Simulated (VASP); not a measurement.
# HfV2 (Fd-3m) in VASP: single point with PBEsol

Aim: the single point of HfV2 with PBEsol.

All numbers are computed with VASP 6.6.1; they aren't measurements. Logs are shortened: lines on timing, memory, paths and dates and some standing lists are left out, and cuts for length are marked.

## (1) The cell of the first run

It takes space group Fd-3m (No. 227, cubic). The conventional cell has a = 7.218 Å, b = 7.218 Å, c = 7.218 Å, α = 90.00°, β = 90.00°, γ = 90.00°. Within 3.9 Å of Hf (site symmetry -43m) lie 12 V at 2.99 Å and 4 Hf at 3.13 Å. V (site symmetry -3m) has 6 V at 2.55 Å and 6 Hf at 2.99 Å within 3.4 Å.

## (2) Single point, PBEsol

POSCAR reads:

```
HfV2
1.0
    0.0000000000      3.6089370654      3.6089370654
    3.6089370654      0.0000000000      3.6089370654
    3.6089370654      3.6089370654      0.0000000000
Hf V
2 4
Direct
    0.0000000000      0.0000000000      0.0000000000
    0.2500000000      0.2500000000      0.2500000000
    0.6250000000      0.6250000000      0.6250000000
    0.1250000000      0.6250000000      0.6250000000
    0.6250000000      0.6250000000      0.1250000000
    0.6250000000      0.1250000000      0.6250000000
```

INCAR.step1 reads:

```
SYSTEM = HfV2
PREC = Accurate
ENCUT = 400
EDIFF = 1E-6
ISMEAR = 0
SIGMA = 0.1
LREAL = .False.
LASPH = .True.
NELM = 120
ALGO = Normal
ISIF = 2
LWAVE = .False.
LCHARG = .True.
LMAXMIX = 4
GGA = PS
NBANDS = 45
GGA_COMPAT = .False.
NEDOS = 2001
LORBIT = 11
```

KPOINTS.step1 reads:

```
regular mesh
0
Gamma
  8 8 8
  0 0 0
```

INCAR.step2 reads:

```
SYSTEM = HfV2
PREC = Accurate
ENCUT = 400
EDIFF = 1E-6
ISMEAR = -5
SIGMA = 0.1
LREAL = .False.
LASPH = .True.
NELM = 120
ALGO = Normal
ISIF = 2
LWAVE = .False.
LCHARG = .False.
LMAXMIX = 4
GGA = PS
LORBIT = 11
NBANDS = 45
NEDOS = 2001
ICHARG = 11
GGA_COMPAT = .False.
```

KPOINTS.step2 reads:

```
regular mesh
0
Gamma
  12 12 12
  0 0 0
```

Potentials or basis: VASP PAW PBE potentials, release 64 (Hf_pv, V_sv).

Command:

```bash
> cat potpaw_PBE.64/Hf_pv/POTCAR potpaw_PBE.64/V_sv/POTCAR > POTCAR
> cp INCAR.step1 INCAR
> cp KPOINTS.step1 KPOINTS
> mpirun -np 1 vasp_std > vasp.out
> cp INCAR.step2 INCAR
> cp KPOINTS.step2 KPOINTS
> mpirun -np 1 vasp_std > vasp.out
```

OUTCAR:

```text
SYSTEM = HfV2
   PREC = Accurate
   ENCUT = 400
   EDIFF = 1E-6
   ISMEAR = -5
   LREAL = .False.
   LASPH = .True.
   NELM = 120
   ISIF = 2
   GGA = PS
   LORBIT = 11
   ICHARG = 11

 ion  position               nearest neighbor table
   1  0.000  0.000  0.000-   5 2.99   6 2.99   4 2.99   5 2.99   4 2.99   6 2.99   3 2.99   3 2.99
                             3 2.99   4 2.99   5 2.99   6 2.99   2 3.13   2 3.13   2 3.13   2 3.13
   2  0.250  0.250  0.250-   4 2.99   6 2.99   4 2.99   5 2.99   5 2.99   6 2.99   3 2.99   3 2.99
                             3 2.99   4 2.99   5 2.99   6 2.99   1 3.13   1 3.13   1 3.13   1 3.13
   3  0.625  0.625  0.625-   4 2.55   5 2.55   6 2.55   5 2.55   6 2.55   4 2.55   1 2.99   2 2.99
                             1 2.99   2 2.99   1 2.99   2 2.99
   4  0.125  0.625  0.625-   3 2.55   5 2.55   6 2.55   3 2.55   5 2.55   6 2.55   2 2.99   1 2.99
                             2 2.99   1 2.99   1 2.99   2 2.99
   5  0.625  0.625  0.125-   3 2.55   3 2.55   4 2.55   6 2.55   6 2.55   4 2.55   1 2.99   2 2.99
                             1 2.99   2 2.99   1 2.99   2 2.99
   6  0.625  0.125  0.625-   3 2.55   5 2.55   3 2.55   4 2.55   5 2.55   4 2.55   1 2.99   2 2.99
                             1 2.99   2 2.99   1 2.99   2 2.99

  LATTYP: Found a face centered cubic cell.
 ALAT       =     7.2178741308

  Lattice vectors:

 A1 = (   0.0000000000,   3.6089370654,   3.6089370654)
 A2 = (   3.6089370654,   0.0000000000,   3.6089370654)
 A3 = (   3.6089370654,   3.6089370654,   0.0000000000)

Analysis of symmetry for initial positions (statically):
=====================================================================
 Subroutine PRICEL returns:
 Original cell was already a primitive cell.

 Routine SETGRP: Setting up the symmetry group for a
 face centered cubic supercell.

 Subroutine GETGRP returns: Found 48 space group operations
 (whereof 24 operations were pure point group operations)
 out of a pool of 48 trial point group operations.

The static configuration has the point symmetry T_d .
 The point group associated with its full space group is O_h .

Analysis of symmetry for dynamics (positions and initial velocities):
=====================================================================
 Subroutine PRICEL returns:
 Original cell was already a primitive cell.

 Routine SETGRP: Setting up the symmetry group for a
 face centered cubic supercell.

 Subroutine GETGRP returns: Found 48 space group operations
 (whereof 24 operations were pure point group operations)
 out of a pool of 48 trial point group operations.

The dynamic configuration has the point symmetry T_d .
 The point group associated with its full space group is O_h .

 Subroutine INISYM returns: Found 48 space group operations
 (whereof 24 operations are pure point group operations),
 and found     1 'primitive' translations

----------------------------------------------------------------------------------------

                                     Primitive cell

  volume of cell :      94.0087

  direct lattice vectors                    reciprocal lattice vectors
     0.000000000  3.608937065  3.608937065    -0.138544949  0.138544949  0.138544949
     3.608937065  0.000000000  3.608937065     0.138544949 -0.138544949  0.138544949
     3.608937065  3.608937065  0.000000000     0.138544949  0.138544949 -0.138544949

  length of vectors
     5.103807744  5.103807744  5.103807744     0.239966890  0.239966890  0.239966890

  position of ions in fractional coordinates (direct lattice)
     0.000000000  0.000000000  0.000000000
     0.250000000  0.250000000  0.250000000
     0.625000000  0.625000000  0.625000000
     0.125000000  0.625000000  0.625000000
     0.625000000  0.625000000  0.125000000
     0.625000000  0.125000000  0.625000000

  ion indices of the primitive-cell ions
   primitive index   ion index
                 1           1
                 2           2
                 3           3
                 4           4
                 5           5
                 6           6

----------------------------------------------------------------------------------------

 KPOINTS: regular mesh

Automatic generation of k-mesh.
 Grid dimensions read from file:
 generate k-points for:   12   12   12

 Generating k-lattice:

  Cartesian coordinates                     Fractional coordinates (reciprocal lattice)
    -0.011545412  0.011545412  0.011545412     0.083333333  0.000000000  0.000000000
     0.011545412 -0.011545412  0.011545412     0.000000000  0.083333333  0.000000000
     0.011545412  0.011545412 -0.011545412     0.000000000  0.000000000  0.083333333

  Length of vectors
     0.019997241  0.019997241  0.019997241

  Shift w.r.t. Gamma in fractional coordinates (k-lattice)
     0.000000000  0.000000000  0.000000000

 TETIRR: Found    247 inequivalent tetrahedra from    10368

 Subroutine IBZKPT returns following result:
 ===========================================

 Found     72 irreducible k-points:

 Following reciprocal coordinates:
            Coordinates               Weight
  0.000000  0.000000  0.000000      1.000000
  0.083333  0.000000  0.000000      8.000000
  0.166667  0.000000  0.000000      8.000000
  0.250000  0.000000  0.000000      8.000000
  0.333333  0.000000  0.000000      8.000000
  0.416667  0.000000  0.000000      8.000000
[... 16 lines left out ...]
  0.500000  0.166667  0.000000     24.000000
 -0.416667  0.166667  0.000000     24.000000
 [... further k-points ...]
   k-points           NKPTS =     72   k-points in BZ     NKDIM =     72   number of bands    NBANDS=     45
   number of dos      NEDOS =   2001   number of ions     NIONS =      6
   total plane-waves  NPLWV =  46656
   dimension x,y,z NGX =    36 NGY =   36 NGZ =   36
   dimension x,y,z NGXF=    72 NGYF=   72 NGZF=   72
   ions per type =               2   4
   NGX,Y,Z   is equivalent  to a cutoff of  11.73, 11.73, 11.73 a.u.
   NGXF,Y,Z  is equivalent  to a cutoff of  23.45, 23.45, 23.45 a.u.
 SYSTEM =  HfV2
   PREC   = accura    normal or accurate (medium, high low for compatibility)
   ISTART =      0    job   : 0-new  1-cont  2-samecut
   ICHARG =     11    charge: 1-file 2-atom 10-const
   ISPIN  =      1    spin polarized calculation?
   LNONCOLLINEAR =      F non collinear calculations
   LSORBIT =      F    spin-orbit coupling
   LASPH  =      T    aspherical Exc in radial PAW
   ENCUT  =  400.0 eV  29.40 Ry    5.42 a.u.   8.32  8.32  8.32*2*pi/ulx,y,z
   NELM   =    120;   NELMIN=  2; NELMDL=  0     # of ELM steps
   EDIFF  = 0.1E-05   stopping-criterion for ELM
   LREAL  =      F    real-space projection
   EDIFFG = 0.1E-04   stopping-criterion for IOM
   NSW    =      0    number of steps for IOM
   IBRION =     -1    ionic relax: 0-MD 1-quasi-New 2-CG
   NFREE  =      0    steps in history (QN), initial steepest desc. (CG)
   ISIF   =      2    stress and relaxation
   ISYM   =      2    0-nonsym 1-usesym 2-fastsym
   POTIM  = 0.5000    time-step for ionic-motion
   TEBEG  =    0.0;   TEEND  =   0.0 temperature during run
   PSTRESS=    0.0 pullay stress
   NELECT =      72.0000    total number of electrons
   NUPDOWN=      -1.0000    fix difference up-down
   EMIN   =  10.00;   EMAX   =-10.00  energy-range for DOS
   EFERMI =   0.00;   METHOD = LEGACY
   ISMEAR =    -5;   SIGMA  =   0.10  broadening in eV -4-tet -1-fermi 0-gaus
   EFERMI_NEDOS =   21; number of points for ismear=-14 and -15
   IALGO  =     38    algorithm
   IMIX   =      4    mixing-type and parameters
     AMIX     =   0.40;   BMIX     =  1.00
     AMIX_MAG =   1.60;   BMIX_MAG =  1.00
  volume/ion in A,a.u.               =      15.67       105.73
  Fermi-wavevector in a.u.,A,eV,Ry     =   1.497832  2.830492 30.524669  2.243500
  Thomas-Fermi vector in A             =   2.609669
   LORBIT       =     11    0 simple, 1 ext, 2 COOP (PROOUT), +10 PAW based schemes
   GGA     = PS    functional components
   LHFCALC =     F    Hartree Fock is set to
   AEXX    =    0.0000 exact exchange contribution
   IVDW    =     0    specifies the selected vdW correction
   LEPSILON=     F    determine dielectric tensor
   LRPA    =     F    only Hartree local field effects (RPA)
 non-spin polarized calculation
 Fermi weights with tetrahedron method with Bloechl corrections
  energy-cutoff  :      400.00
  volume of cell :       94.01
 maximum number of plane-waves:      1731
 NGX is ok and might be reduce to    36

 number of electron      72.0000038 magnetization

 Free energy of the ion-electron system (eV)
  ---------------------------------------------------
  ext. energy  EPLUGINS =         0.00000000
  ---------------------------------------------------
  free energy    TOTEN  =       -59.36376385 eV

  energy without entropy =      -59.36376385  energy(sigma->0) =      -59.36376385

 E-fermi :   7.4754     XC(G=0): -12.5542

 val. band max:        7.4844411490   @ k =  -0.4167   0.0833   0.0000
 cond. band min:       7.4684184931   @ k =  -0.2500   0.3333   0.0833
 fundamental gap:     -0.0160226559
 Fermi energy:         7.4754364700

 k-point     1 :       0.0000    0.0000    0.0000
  band No.  band energies     occupation
      1     -55.7006      2.00000
      2     -55.4925      2.00000
      3     -55.4925      2.00000
      4     -55.4925      2.00000
      5     -30.3102      2.00000
      6     -29.8482      2.00000
[... 37 lines left out ...]
     44       9.7855      0.00000
     45       9.7861      0.00000
[... 1063 lines left out ...]
      5     -30.0694      2.00000
      6     -29.7783      2.00000
[... 37 lines left out ...]
     44      10.1236      0.00000
     45      10.2301      0.00000

 [... further k-points ...]

------------------------ aborting loop because EDIFF is reached ----------------------------------------

  FORCE on cell =-STRESS in cart. coord.  units (eV):
  Direction    XX          YY          ZZ          XY          YZ          ZX
  --------------------------------------------------------------------------------------
  -------------------------------------------------------------------------------------
  Total       -0.8646624     -0.8646624     -0.8646624      0.0000000      0.0000000      0.0000000
  in kB      -14.7363265    -14.7363265    -14.7363265      0.0000000      0.0000000      0.0000000
  external PRESSURE =     -14.7363265 kB  Pullay stress =       0.0000000 kB

 VOLUME and BASIS-vectors are now :
 -----------------------------------------------------------------------------
  energy-cutoff  :      400.00
  volume of cell :       94.01
      direct lattice vectors                 reciprocal lattice vectors
     0.000000000  3.608937065  3.608937065    -0.138544949  0.138544949  0.138544949
     3.608937065  0.000000000  3.608937065     0.138544949 -0.138544949  0.138544949
     3.608937065  3.608937065  0.000000000     0.138544949  0.138544949 -0.138544949

 POSITION                                       TOTAL-FORCE (eV/Angst)
 -----------------------------------------------------------------------------------
      0.00000      0.00000      0.00000        -0.000000     -0.000000     -0.000000
      1.80447      1.80447      1.80447         0.000000      0.000000      0.000000
      4.51117      4.51117      4.51117         0.000000      0.000000     -0.000000
      4.51117      2.70670      2.70670         0.000000      0.000000     -0.000000
      2.70670      2.70670      4.51117         0.000000      0.000000     -0.000000
      2.70670      4.51117      2.70670         0.000000      0.000000     -0.000000
 -----------------------------------------------------------------------------------
    total drift:                                0.000000      0.000000      0.000000

  FREE ENERGIE OF THE ION-ELECTRON SYSTEM (eV)
  ---------------------------------------------------
  free  energy   TOTEN  =       -59.3637638454 eV

  energy  without entropy=      -59.3637638454  energy(sigma->0) =      -59.36376385

 total charge

# of ion       s       p       d       tot
------------------------------------------
    1        0.389   6.447   1.646   8.483
    2        0.389   6.447   1.646   8.483
    3        2.367   6.202   3.157  11.727
    4        2.367   6.202   3.157  11.727
    5        2.367   6.202   3.157  11.727
    6        2.367   6.202   3.157  11.727
--------------------------------------------------
tot         10.247  37.703  15.923  63.873
```

It took 5.2 min on 1 thread of AMD EPYC 7R13 (Zen 3), shared host; peak memory 0.27 GiB.

Results:

- Valence electrons inside the program's atomic spheres: Hf 8.48; V 11.73

Caveat: the PAW data sets were made with another functional, which shifts forces and pressure a little; spin-orbit coupling is left out, which moves the levels of the heavy elements.
